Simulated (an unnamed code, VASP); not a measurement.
# TaSe2: VASP beside the unnamed code

Wanted: the spread between two codes on one cell, functional and k mesh. Of the first pair: The structure shown is the start of the unnamed-code relaxation below; VASP solves that cell, so the two are compared at the walk's first step.

Calculated with the unnamed code; plane waves, with VASP 6.6.1 beside it; RPBE.

### 1. Starting point

The cell holds 3 atoms: 1 Ta and 2 Se. Cell: a = 9.293 Å, b = 3.516 Å, c = 33.092 Å, α = 90.0°, β = 90.0°, γ = 19.2°. Vacuum lies along c. The height across the vacuum is the one that the program set for its solve, not the one typed.

### 2. The unnamed code: relaxation, RPBE

The unnamed code runs on its default PAW (the set named soft_2) files.

The two programs are compared at the cell with which this relaxation starts, whose forces are those of its first step.

input.yaml reads:

```yaml
crystal:
  lattice:
    - [9.2926272301, 2.52e-08, 0.0]
    - [3.3206504967, 1.1542947377, 0.0]
    - [0.0, 0.0, 20.338]
  atoms:
    - { symbol: Ta, position: [0.0, 0.0, 0.5] }
    - { symbol: Se, position: [0.658, 0.342, 0.38577475] }
    - { symbol: Se, position: [0.658, 0.342, 0.61422525] }
  periodic: [true, true, false]
kpoints:
  mp_grid: { grid: [19, 19, 1] }
scf:
  occupations: { method: fermi_dirac, width: 0.05 }
hamiltonian:
  xc: rpbe
output:
  forces: true
  stress: true
relax:
  f_tol: 0.02
  max_steps: 50
  cell: {}
```

The run is started by

```bash
> dft run input.yaml --threads 1 --pin off --max-ram 4096MiB --backend cpu --events-out ev --progress --plain --runs-dir out
```

Numbers of over 12 decimals in the logs are rounded to 6 here.

Log:

```text
Warning: crystal.periodic: the lattice vector that does not repeat stood 0.000° off the slab's normal, 20.338 Å along it as the deck builds it. The run solves the slab on a vector along the normal, 33.092 Å long, with every atom where it was (on the deck's vector they left 15.69 Å outside them, and the widest stretch free of ions among them is 2.32 Å). A fractional position that the run reports is one of the run's ce [...]
crystal.periodic: the lattice vector that does not repeat stood 0.000° off the slab's normal, 20.338 Å along it as the deck builds it. The run solves the slab on a vector along the normal, 33.092 Å long, with every atom where it was (on the deck's vector they left 15.69 Å outside them, and the widest stretch free of ions among them is 2.32 Å). A fractional position that the run reports is one of the run's cell, which [...]
basis.fft_grid_basis auto: the FFT boxes are laid along the combinations [[1, -2, 0], [0, 1, 0], [0, 0, 1]] of the cell's own vectors, 3.516, 3.516 and 33.092 Å long. The dense box has 24×24×225 points. Along the cell's own vectors, as sized, it would have 64×24×225, 2.67 times as many. basis.fft_grid_basis: typed keeps the cell's own vectors: state it where this run's energies or levels are differenced outside the engine with another run's, or held beside a run that keeps those vectors.
Engine: dft, aarch64-unknown-linux-gnu
Pseudopotentials: kind: paw
Pseudopotential: Ta, paw, valence charge 13, recommended cutoff 420 eV (normal), Ta.paw
Pseudopotential: Se, paw, valence charge 16, recommended cutoff 420 eV (normal), Se.paw
Functional definition: RPBE
  parameter kappa = 0.804
  parameter beta = 0.066725
  exchange = rpbe_x(kappa = kappa, mu = beta*pi^2/3)
  correlation = pbe_c(beta = beta)
Crystal: 3 atoms, lattice volume = 354.964 Å³
Basis set: ecut = 420 eV, 6893 PW (Γ), FFT grids on a1−2a2, a2, a3, exchange–correlation on 48×48×450 points (8 copies of the dense FFT grid, shifted against one another)
Bands: 27, of which v1, the nominal top of the filled ones, is band 23 counted from 1 (22 counted from 0)
Symmetry: 4 space group operations
Space group: Amm2 (ITA 38), of the structure as read, at distance tolerance 7.1e-5 Å
k-points: 100 of 361 (time reversal used)
Non-local potential: Ta, projectors of the file, l = 0: 3, l = 1: 2, l = 2: 2, l = 3: 1
Non-local potential: Se, projectors of the file, l = 0: 2, l = 1: 2, l = 2: 3, l = 3: 1
PAW form: soft (Blöchl's): semilocal exchange-correlation on the pseudo side does not see the compensation charge
PAW frozen core: Ta, regenerated for the run's functional, and the local potential with it (the file was generated under x = pbe(κ = 0.804, μ = 0.219515), c = pbe(β = 0.066725))
[...]
relax step   6: F+E_penalty+E_count = -20897.53909253 eV  Δ(F+E_penalty+E_count) = -9.337e-3 eV  max|allowed force component| = 1.535e-2 eV/Å  Δτ_max = 0.0251 Å  P = +0.742 N/m  Ω = 347.432 Å³  energy of the carried Pulay correction = +1.307e-4 eV  fix = [c, alpha, beta]  reactions: c +0.000 N/m  (5 SCF iters, dr2 threshold 3.00e-7 eV, accepted)
[...]
relax step   7: F+E_penalty+E_count = -20897.54090877 eV  Δ(F+E_penalty+E_count) = -1.816e-3 eV  max|allowed force component| = 3.959e-3 eV/Å  Δτ_max = 0.0019 Å  P = +0.399 N/m  Ω = 349.172 Å³  energy of the carried Pulay correction = +1.003e-4 eV  fix = [c, alpha, beta]  reactions: c +0.000 N/m  (5 SCF iters, dr2 threshold 3.00e-7 eV, accepted)
[...]
relax step   8: F+E_penalty+E_count = -20897.54166010 eV  Δ(F+E_penalty+E_count) = -7.513e-4 eV  max|allowed force component| = 1.331e-4 eV/Å  Δτ_max = 0.0025 Å  P = +0.060 N/m  Ω = 350.998 Å³  energy of the carried Pulay correction = +6.849e-5 eV  fix = [c, alpha, beta]  reactions: c +0.000 N/m  (5 SCF iters, dr2 threshold 2.10e-7 eV, accepted)
[...]
relax step   9: F+E_penalty+E_count = -20897.54167364 eV  Δ(F+E_penalty+E_count) = -1.354e-5 eV  max|allowed force component| = 3.260e-4 eV/Å  Δτ_max = 0.0005 Å  P = -0.000 N/m  Ω = 351.328 Å³  energy of the carried Pulay correction = +6.277e-5 eV  fix = [c, alpha, beta]  reactions: c +0.000 N/m  (5 SCF iters, dr2 threshold 5.62e-9 eV, accepted)
[...]
relax step  10: F+E_penalty+E_count = -20897.54157683 eV  Δ(F+E_penalty+E_count) = +9.681e-5 eV  max|allowed force component| = 3.171e-4 eV/Å  Δτ_max = 0.0000 Å  P = +0.004 N/m  Ω = 351.328 Å³  fix = [c, alpha, beta]  reactions: c +0.000 N/m  stress off target by 8.43e-3 N/m on what of the cell is left free  SCF on the basis re-selected at this cell (its energy is not comparable with the rows above)  (6 SCF iters)
basis re-selected at this cell: Δ(F+E_penalty+E_count) = +9.681e-5 eV, ΔP = +0.004 N/m vs the last step (what re-selecting the basis moved, of the pressure what is left beyond the Pulay correction that the steps carried, after the strain that the cell walked since its last selection, with what the two solves' SCF thresholds leave and, on support functions, any second-order correction that the steps lacked; it is no m [...]
SCF converged after 6 iterations
Free energy (F): -20897.541577 eV
Harris-Foulkes:  -20897.541577 eV  (|F-HF|=3.27e-10)
Internal energy: -20897.519810 eV  (E = F + TS)
E sigma→0 (E₀):  -20897.530693 eV
Entropy (-TS):   -0.021767 eV (-7.256 meV/atom)
Fermi energy:    -5.285114 eV
--- Per-component energies (eV) ---
  E_band       = -1610.614698
  E_kinetic    = 601.126485
  E_local      = -118462.675368  (includes V_loc(G=0)·N_el)
  E_nonlocal   = -1181.885672
  E_hartree    = 58751.186469
  E_xc         = -427.277502
  E_vxc        = -399.697740  (∫ρ·V_xc dr)
  E_paw        = -12241.988051  (= ΣΔE_a)
  E_vpaw       = 330.145567  (= ΣTr[D̂ρ^β])
  E_aug_tail   = -0.001007  (compensation charges beyond the density's cutoff)
  E_ewald      = 52064.571861
  E_core_change = -0.577025  (= ΣΔE_core)
  E_smearing   = -0.021767  (= −TS)
  E_closure    = 0.000000  (closes the sum)
  Σ components = -20897.541577   (vs F -20897.541577, Δ=0.00e0)
--- Forces (eV/Å), atoms counted from 1 ---
  atom   1  Ta     0.00031707    -0.00006128     0.00000000
  atom   2  Se    -0.00015851     0.00003064    -0.00002417
  atom   3  Se    -0.00015851     0.00003064     0.00002417
  max |Σ_I F_I| component: 3.83e-8 eV/Å
--- 2D stress c σ (N/m, compression-positive) ---
        0.008138      -0.001485       0.000000
       -0.001485       0.000744      -0.000000
        0.000000      -0.000000       0.000000
  P = ½ c Tr σ = 0.0044 N/m
--- Relaxed structure (9 steps of the walk, 9 accepted, 1 SCFs on fresh bases) ---
  F+E_penalty+E_count = -20897.54157683 eV   max|allowed force component| = 3.171e-4 eV/Å   (the final SCF, on the basis selected at the relaxed cell)
  cell:  # Å, volume = 351.3280 Å³
    - [9.262982, -0.00724789, 0]
    - [3.309157, 1.143538, 0]
    - [0, 0, 33.092453]
  atoms:
    - { symbol: Ta, position: [-0.00577584, 0.00577584, 0.307291] }
    - { symbol: Se, position: [0.660888, 0.339112, 0.256547] }
    - { symbol: Se, position: [0.660888, 0.339112, 0.358034] }
```

Wall time 8.8 min (1 thread of Arm Neoverse V2, shared host); peak memory 1 GiB.

### 3. VASP: single point, RPBE, start cell, pair 1

The same cell, functional, mesh and smearing now go to VASP, with its own data sets.

Lines of VASP's logs that name or quote its potential files are left out.

INCAR reads:

```
SYSTEM = TaSe2
PREC = Accurate
ENCUT = 400
EDIFF = 1E-06
NELM = 120
ISMEAR = -1
SIGMA = 0.05
LREAL = .FALSE.
ALGO = Normal
GGA = RP
NBANDS = 17
LASPH = .TRUE.
LORBIT = 11
LWAVE = .FALSE.
LCHARG = .FALSE.
ISIF = 2
LDIPOL = .TRUE.
IDIPOL = 3
DIPOL = 0.5 0.5 0.307
LVHAR = .TRUE.
GGA_COMPAT = .FALSE.
NELMDL = -8
KPAR = 2
```

POSCAR reads:

```
TaSe2
1.0
    9.2926270000      0.0000000000      0.0000000000
    3.3206500000      1.1542950000      0.0000000000
    0.0000000000      0.0000000000     33.0924530000
Ta Se
1 2
Direct
    0.0000000000      0.0000000000      0.3072906079
    0.6579999804      0.3420000953      0.2370899190
    0.6579999804      0.3420000953      0.3774912969
```

KPOINTS reads:

```
Automatic mesh
0
Gamma
19 19 1
0 0 0
```

Potentials, in the order of the species: Ta_pv and Se (PBE family, release 64).

The run is started by

```bash
> mpirun -np 2 vasp_std
```

Log:

```text
[banner, memory and clock lines left out]
running    2 mpi-ranks, on    1 nodes
 distrk:  each k-point on    1 cores,    2 groups
 distr:  one band on    1 cores,    1 groups

 POSCAR found type information on POSCAR TaSe
 POSCAR found :  2 types and       3 ions
|                                                                             |
|               ----> ADVICE to this user running VASP <----                  |
|                                                                             |
|     You enforced a specific xc type in the INCAR file but a different       |
|     [... a line on the potential file left out ...]
|     I HOPE YOU KNOW WHAT YOU ARE DOING!                                     |
|                                                                             |

 LDA part: xc-table for (Slater+PW92), standard interpolation
 POSCAR, INCAR and KPOINTS ok, starting setup
 FFT: planning ... GRIDC
 FFT: planning ... GRID_SOFT
 FFT: planning ... GRID
 WAVECAR not read
 entering main loop
       N       E                     dE             d eps       ncg     rms          rms(c)
DAV:   1     0.105978629352E+03    0.10598E+03   -0.84163E+03  4360   0.758E+02
DAV:   2    -0.602423032563E+01   -0.11200E+03   -0.11012E+03  4802   0.161E+02
DAV:   3    -0.189373699753E+02   -0.12913E+02   -0.12749E+02  5035   0.520E+01
DAV:   4    -0.191594493793E+02   -0.22208E+00   -0.21781E+00  4502   0.790E+00
DAV:   5    -0.191638856997E+02   -0.44363E-02   -0.44179E-02  5061   0.102E+00
DAV:   6    -0.191639740849E+02   -0.88385E-04   -0.88301E-04  4547   0.133E-01
DAV:   7    -0.191639772628E+02   -0.31779E-05   -0.31767E-05  4737   0.214E-02
DAV:   8    -0.191639773796E+02   -0.11676E-06   -0.11662E-06  4203   0.362E-03    0.873E+00
DAV:   9    -0.200478385484E+02   -0.88386E+00   -0.52234E+01  4131   0.210E+01    0.903E+00
DAV:  10    -0.170304515993E+02    0.30174E+01   -0.23380E+01  4198   0.158E+01    0.325E+00
DAV:  11    -0.168176260414E+02    0.21283E+00   -0.14061E+00  3904   0.613E+00    0.606E-01
DAV:  12    -0.168130426687E+02    0.45834E-02   -0.55332E-02  4004   0.136E+00    0.378E-01
DAV:  13    -0.168112845435E+02    0.17581E-02   -0.53427E-03  4374   0.465E-01    0.211E-01
DAV:  14    -0.168094251606E+02    0.18594E-02   -0.63568E-03  4143   0.455E-01    0.833E-02
[...]
DAV:  20    -0.168092462924E+02   -0.10151E-03   -0.77428E-06  4313   0.108E-02    0.178E-03
DAV:  21    -0.168092787698E+02   -0.32477E-04   -0.15974E-06  3671   0.433E-03    0.191E-03
DAV:  22    -0.168093080814E+02   -0.29312E-04   -0.17453E-06  3346   0.475E-03    0.100E-03
DAV:  23    -0.168093161372E+02   -0.80557E-05   -0.35773E-07  2967   0.189E-03    0.563E-04
DAV:  24    -0.168093198079E+02   -0.36707E-05   -0.11240E-07  2303   0.127E-03    0.269E-04
DAV:  25    -0.168093215078E+02   -0.16999E-05   -0.57205E-08  1982   0.699E-04    0.148E-04
DAV:  26    -0.168093225299E+02   -0.10221E-05   -0.29892E-08  2036   0.456E-04    0.872E-05
DAV:  27    -0.168093229761E+02   -0.44622E-06   -0.82366E-09  1758   0.303E-04
   1 F= -.16809323E+02 E0= -.16784849E+02  d E =-.489482E-01
```

[end of part 1 of 2]

[Lines on the potential files, build, host, timing and source positions are cut from VASP's logs without a mark.]

[Logs are printed without paths, hosts, clocks, repeated set-up lines and the standing remarks that a program may print on its own settings, such as how far it seeks lower states.]

[Hosts, paths, dates, database ids (printed as entryN), source tags and the programs' standing remarks are cut or masked in the printed files.]

[VASP runs that did not converge can be left out without a line of their own.]
